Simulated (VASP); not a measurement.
# Li2Pd (P6/mmm) in VASP: single point with PBEsol

Aim: the single point of Li2Pd with PBEsol.

Everything below comes from runs of VASP 6.6.1. Logs are shortened: lines on timing, memory, paths and dates and some standing lists are left out, and cuts for length are marked.

## Step 1: The cell of the first run

The structure is hexagonal, space group P6/mmm (No. 191). The conventional cell has a = 3.990 Å, b = 3.990 Å, c = 2.597 Å, α = 90.00°, β = 90.00°, γ = 120.00°. Li (site symmetry -6m2) has 5 Li at 2.30 to 2.60 Å and 6 Pd at 2.64 Å within 3.0 Å. Pd (site symmetry 6/mmm) has 2 Pd at 2.60 Å and 12 Li at 2.64 Å within 3.4 Å.

## Step 2: Single point, PBEsol (11.93 Å³/atom)

Input file INCAR:

```
SYSTEM = Li2Pd
PREC = Accurate
ENCUT = 520
EDIFF = 1E-7
ISMEAR = 0
SIGMA = 0.15
LREAL = .FALSE.
LASPH = .TRUE.
NELM = 60
ALGO = Normal
ISIF = 2
LWAVE = .FALSE.
LCHARG = .TRUE.
GGA = PS
LELF = .TRUE.
LVHAR = .TRUE.
NBANDS = 15
```

Input file KPOINTS:

```
Automatic mesh
0
G
  12 12 16
  0 0 0
```

Input file POSCAR:

```
Li2Pd
1.0
    3.9898275821      0.0000000000      0.0000000000
   -1.9949137910      3.4552920428      0.0000000000
    0.0000000000      0.0000000000      2.5969787732
Li Pd
2 1
Direct
    0.3333333333      0.6666666667      0.5000000000
    0.6666666667      0.3333333333      0.5000000000
    0.0000000000      0.0000000000      0.0000000000
```

Potentials or basis: VASP PAW PBE potentials, release 64 (Li_sv, Pd).

On the command line:

```
$ cat potpaw_PBE.64/Li_sv/POTCAR potpaw_PBE.64/Pd/POTCAR > POTCAR
$ mpirun -np 1 vasp_std > vasp.out
```

OUTCAR:

```text
SYSTEM = Li2Pd
   PREC = Accurate
   ENCUT = 520
   EDIFF = 1E-7
   ISMEAR = 0
   LREAL = .FALSE.
   LASPH = .TRUE.
   NELM = 60
   ISIF = 2
   GGA = PS

 ion  position               nearest neighbor table
   1  0.333  0.667  0.500-   2 2.30   2 2.30   2 2.30   3 2.64   3 2.64   3 2.64   3 2.64   3 2.64
                             3 2.64
   2  0.667  0.333  0.500-   1 2.30   1 2.30   1 2.30   3 2.64   3 2.64   3 2.64   3 2.64   3 2.64
                             3 2.64
   3  0.000  0.000  0.000-   1 2.64   2 2.64   1 2.64   2 2.64   1 2.64   1 2.64   2 2.64   2 2.64
                             2 2.64   2 2.64   1 2.64   1 2.64

  LATTYP: Found a hexagonal cell.
 ALAT       =     3.9898275821
 C/A-ratio  =     0.6509000000

  Lattice vectors:

 A1 = (   3.9898275821,   0.0000000000,   0.0000000000)
 A2 = (  -1.9949137910,   3.4552920428,   0.0000000000)
 A3 = (   0.0000000000,   0.0000000000,   2.5969787732)

Analysis of symmetry for initial positions (statically):
=====================================================================
 Subroutine PRICEL returns:
 Original cell was already a primitive cell.

 Routine SETGRP: Setting up the symmetry group for a
 hexagonal supercell.

 Subroutine GETGRP returns: Found 24 space group operations
 (whereof 24 operations were pure point group operations)
 out of a pool of 24 trial point group operations.

The static configuration has the point symmetry D_6h.

Analysis of symmetry for dynamics (positions and initial velocities):
=====================================================================
 Subroutine PRICEL returns:
 Original cell was already a primitive cell.

 Routine SETGRP: Setting up the symmetry group for a
 hexagonal supercell.

 Subroutine GETGRP returns: Found 24 space group operations
 (whereof 24 operations were pure point group operations)
 out of a pool of 24 trial point group operations.

The dynamic configuration has the point symmetry D_6h.

 Subroutine INISYM returns: Found 24 space group operations
 (whereof 24 operations are pure point group operations),
 and found     1 'primitive' translations

----------------------------------------------------------------------------------------

                                     Primitive cell

  volume of cell :      35.8020

  direct lattice vectors                    reciprocal lattice vectors
     3.989827582  0.000000000  0.000000000     0.250637397  0.144705569  0.000000000
    -1.994913791  3.455292043  0.000000000     0.000000000  0.289411137  0.000000000
     0.000000000  0.000000000  2.596978773     0.000000000  0.000000000  0.385062832

  length of vectors
     3.989827582  3.989827582  2.596978773     0.289411137  0.289411137  0.385062832

  position of ions in fractional coordinates (direct lattice)
     0.333333333  0.666666667  0.500000000
     0.666666667  0.333333333  0.500000000
     0.000000000  0.000000000  0.000000000

  ion indices of the primitive-cell ions
   primitive index   ion index
                 1           1
                 2           2
                 3           3

----------------------------------------------------------------------------------------

 KPOINTS: Automatic mesh

Automatic generation of k-mesh.
 Grid dimensions read from file:
 generate k-points for:   12   12   16

 Generating k-lattice:

  Cartesian coordinates                     Fractional coordinates (reciprocal lattice)
     0.020886450  0.012058797  0.000000000     0.083333333 -0.000000000  0.000000000
     0.000000000  0.024117595  0.000000000     0.000000000  0.083333333  0.000000000
     0.000000000  0.000000000  0.024066427     0.000000000  0.000000000  0.062500000

  Length of vectors
     0.024117595  0.024117595  0.024066427

  Shift w.r.t. Gamma in fractional coordinates (k-lattice)
     0.000000000  0.000000000  0.000000000

 Subroutine IBZKPT returns following result:
 ===========================================

 Found    171 irreducible k-points:

 Following reciprocal coordinates:
            Coordinates               Weight
  0.000000  0.000000  0.000000      1.000000
  0.083333  0.000000  0.000000      6.000000
  0.166667  0.000000  0.000000      6.000000
  0.250000  0.000000  0.000000      6.000000
  0.333333  0.000000  0.000000      6.000000
  0.416667  0.000000  0.000000      6.000000
[... 16 lines left out ...]
  0.250000  0.000000  0.062500     12.000000
  0.333333  0.000000  0.062500     12.000000
 [... further k-points ...]
   k-points           NKPTS =    171   k-points in BZ     NKDIM =    171   number of bands    NBANDS=     15
   number of dos      NEDOS =    301   number of ions     NIONS =      3
   total plane-waves  NPLWV =  18000
   dimension x,y,z NGX =    30 NGY =   30 NGZ =   20
   dimension x,y,z NGXF=    60 NGYF=   60 NGZF=   40
   ions per type =               2   1
   NGX,Y,Z   is equivalent  to a cutoff of  12.50, 12.50, 12.80 a.u.
   NGXF,Y,Z  is equivalent  to a cutoff of  25.00, 25.00, 25.61 a.u.
 SYSTEM =  Li2Pd
   PREC   = accura    normal or accurate (medium, high low for compatibility)
   ISTART =      0    job   : 0-new  1-cont  2-samecut
   ICHARG =      2    charge: 1-file 2-atom 10-const
   ISPIN  =      1    spin polarized calculation?
   LNONCOLLINEAR =      F non collinear calculations
   LSORBIT =      F    spin-orbit coupling
   LASPH  =      T    aspherical Exc in radial PAW
   ENCUT  =  520.0 eV  38.22 Ry    6.18 a.u.   7.42  7.42  4.83*2*pi/ulx,y,z
   NELM   =     60;   NELMIN=  2; NELMDL= -5     # of ELM steps
   EDIFF  = 0.1E-06   stopping-criterion for ELM
   LREAL  =      F    real-space projection
   EDIFFG = 0.1E-05   stopping-criterion for IOM
   NSW    =      0    number of steps for IOM
   IBRION =     -1    ionic relax: 0-MD 1-quasi-New 2-CG
   NFREE  =      0    steps in history (QN), initial steepest desc. (CG)
   ISIF   =      2    stress and relaxation
   ISYM   =      2    0-nonsym 1-usesym 2-fastsym
   POTIM  = 0.5000    time-step for ionic-motion
   TEBEG  =    0.0;   TEEND  =   0.0 temperature during run
   PSTRESS=    0.0 pullay stress
   NELECT =      16.0000    total number of electrons
   NUPDOWN=      -1.0000    fix difference up-down
   EMIN   =  10.00;   EMAX   =-10.00  energy-range for DOS
   EFERMI =   0.00;   METHOD = LEGACY
   ISMEAR =     0;   SIGMA  =   0.15  broadening in eV -4-tet -1-fermi 0-gaus
   EFERMI_NEDOS =   21; number of points for ismear=-14 and -15
   IALGO  =     38    algorithm
   IMIX   =      4    mixing-type and parameters
     AMIX     =   0.40;   BMIX     =  1.00
     AMIX_MAG =   1.60;   BMIX_MAG =  1.00
  volume/ion in A,a.u.               =      11.93        80.53
  Fermi-wavevector in a.u.,A,eV,Ry     =   1.251639  2.365255 21.314887  1.566600
  Thomas-Fermi vector in A             =   2.385577
   LORBIT       =      0    0 simple, 1 ext, 2 COOP (PROOUT), +10 PAW based schemes
   GGA     = PS    functional components
   LHFCALC =     F    Hartree Fock is set to
   AEXX    =    0.0000 exact exchange contribution
   IVDW    =     0    specifies the selected vdW correction
   LEPSILON=     F    determine dielectric tensor
   LRPA    =     F    only Hartree local field effects (RPA)
 non-spin polarized calculation
 Gauss-broadening in eV      SIGMA  =   0.15
  energy-cutoff  :      520.00
  volume of cell :       35.80
 maximum number of plane-waves:       988
 NGX is ok and might be reduce to    30
   NGX = 15   NGY = 15   NGZ =  9

 number of electron      16.0000015 magnetization

 Free energy of the ion-electron system (eV)
  ---------------------------------------------------
  ext. energy  EPLUGINS =         0.00000000
  ---------------------------------------------------
  free energy    TOTEN  =       -10.77107654 eV

  energy without entropy =      -10.76544999  energy(sigma->0) =      -10.76826327

 E-fermi :   5.8625     XC(G=0): -10.6672

 val. band max:        5.8604472412   @ k =   0.2500   0.1667   0.0625
 cond. band min:       5.9220431223   @ k =   0.4167   0.0000   0.1875
 fundamental gap:      0.0615958811
 Fermi energy:         5.8625282761

 k-point     1 :       0.0000    0.0000    0.0000
  band No.  band energies     occupation
      1     -39.2255      2.00000
      2     -39.0496      2.00000
      3       0.1163      2.00000
      4       1.4666      2.00000
      5       2.3221      2.00000
      6       2.3221      2.00000
      7       4.6219      2.00000
      8       4.6219      2.00000
      9      10.3922      0.00000
     10      10.3922      0.00000
     11      12.0497      0.00000
     12      12.0497      0.00000
     13      15.9752      0.00000
     14      17.9065      0.00000
     15      17.9217      0.00000

 k-point     2 :       0.0833    0.0000    0.0000
  band No.  band energies     occupation
      1     -39.2226      2.00000
      2     -39.0523      2.00000
      3       0.1642      2.00000
      4       1.4904      2.00000
      5       2.3228      2.00000
      6       2.3701      2.00000
      7       4.6132      2.00000
      8       4.6202      2.00000
      9       9.6423      0.00000
     10       9.8102      0.00000
     11      12.6289      0.00000
     12      12.7301      0.00000
     13      16.1258      0.00000
     14      18.0371      0.00000
     15      18.1452      0.00000

 k-point     3 :       0.1667    0.0000    0.0000
  band No.  band energies     occupation
      1     -39.2146      2.00000
      2     -39.0600      2.00000
      3       0.2920      2.00000
      4       1.5682      2.00000
      5       2.3356      2.00000
      6       2.5095      2.00000
      7       4.5899      2.00000
      8       4.6157      2.00000
      9       8.3933      0.00000
     10       8.8833      0.00000
     11      13.3378      0.00000
     12      13.9565      0.00000
     13      16.5835      0.00000
     14      18.3772      0.00000
     15      18.8688      0.00000

 k-point     4 :       0.2500    0.0000    0.0000
  band No.  band energies     occupation
      1     -39.2024      2.00000
      2     -39.0719      2.00000
      3       0.4532      2.00000
      4       1.7044      2.00000
      5       2.4045      2.00000
      6       2.7245      2.00000
      7       4.5585      2.00000
      8       4.6095      2.00000
      9       7.1231      0.00000
     10       8.0062      0.00000
     11      13.7556      0.00000
     12      15.3480      0.00000
     13      17.2767      0.00000
     14      18.9215      0.00000
     15      20.0273      0.00000
[... 307 lines left out ...]
 k-point    22 :       0.1667    0.0000    0.0625
  band No.  band energies     occupation
      1     -39.2130      2.00000
      2     -39.0587      2.00000
      3       0.4084      2.00000
      4       1.6262      2.00000
      5       2.3656      2.00000
      6       2.5402      2.00000
      7       4.4293      2.00000
      8       4.4535      2.00000
      9       8.5632      0.00000
     10       9.0686      0.00000
     11      13.3636      0.00000
     12      14.0282      0.00000
     13      16.4514      0.00000
     14      17.4352      0.00000
     15      19.3878      0.00000

 k-point    23 :       0.2500    0.0000    0.0625
  band No.  band energies     occupation
      1     -39.2008      2.00000
      2     -39.0707      2.00000
      3       0.5806      2.00000
      4       1.7537      2.00000
      5       2.4282      2.00000
      6       2.7506      2.00000
      7       4.3874      2.00000
      8       4.4345      2.00000
      9       7.2942      0.00000
     10       8.2064      0.00000
     11      13.7567      0.00000
     12      15.4250      0.00000
     13      17.0918      0.00000
     14      18.1015      0.00000
     15      20.4402      0.00000

 k-point    24 :       0.3333    0.0000    0.0625
  band No.  band energies     occupation
      1     -39.1858      2.00000
      2     -39.0854      2.00000
      3       0.7248      2.00000
      4       1.8889      2.00000
      5       2.6553      2.00000
      6       3.0015      2.00000
      7       4.3342      2.00000
      8       4.4077      2.00000
      9       6.1190      0.01562
     10       7.4926      0.00000
     11      13.9535      0.00000
     12      16.9260      0.00000
     13      17.8041      0.00000
     14      18.8192      0.00000
     15      21.8194      0.00000

 [... further k-points ...]

------------------------ aborting loop because EDIFF is reached ----------------------------------------

  FORCE on cell =-STRESS in cart. coord.  units (eV):
  Direction    XX          YY          ZZ          XY          YZ          ZX
  --------------------------------------------------------------------------------------
  -------------------------------------------------------------------------------------
  Total        1.9706770      1.9706770      2.0219697      0.0000000     -0.0000000     -0.0000000
  in kB       88.1898781     88.1898781     90.4852813      0.0000000     -0.0000000     -0.0000000
  external PRESSURE =      88.9550125 kB  Pullay stress =       0.0000000 kB

 VOLUME and BASIS-vectors are now :
 -----------------------------------------------------------------------------
  energy-cutoff  :      520.00
  volume of cell :       35.80
      direct lattice vectors                 reciprocal lattice vectors
     3.989827582  0.000000000  0.000000000     0.250637397  0.144705569  0.000000000
    -1.994913791  3.455292043  0.000000000     0.000000000  0.289411137  0.000000000
     0.000000000  0.000000000  2.596978773     0.000000000  0.000000000  0.385062832

 POSITION                                       TOTAL-FORCE (eV/Angst)
 -----------------------------------------------------------------------------------
     -0.00000      2.30353      1.29849         0.000000      0.000000      0.000000
      1.99491      1.15176      1.29849        -0.000000      0.000000      0.000000
      0.00000      0.00000      0.00000         0.000000      0.000000      0.000000
 -----------------------------------------------------------------------------------
    total drift:                                0.000000      0.000000      0.000000

  FREE ENERGIE OF THE ION-ELECTRON SYSTEM (eV)
  ---------------------------------------------------
  free  energy   TOTEN  =       -10.7710765394 eV

  energy  without entropy=      -10.7654499948  energy(sigma->0) =      -10.76826327
```

It took 70 s on 1 thread of Oxide Virtual Turin-like, shared host; peak memory 0.18 GiB.

What came out:

* Free energy: -10.7711 eV
* Band gap on the k mesh: zero (bands 8 and 9 overlap by 2.60 eV)

Caveat: the cutoff is under 1.25 times the usual one of these potentials, so pressure, stress and relaxed cells hold a basis-set (Pulay) error; the PAW data sets were made with another functional, which shifts forces and pressure a little.

The gap in the log of VASP goes by the Fermi energy; the results here count the filled bands.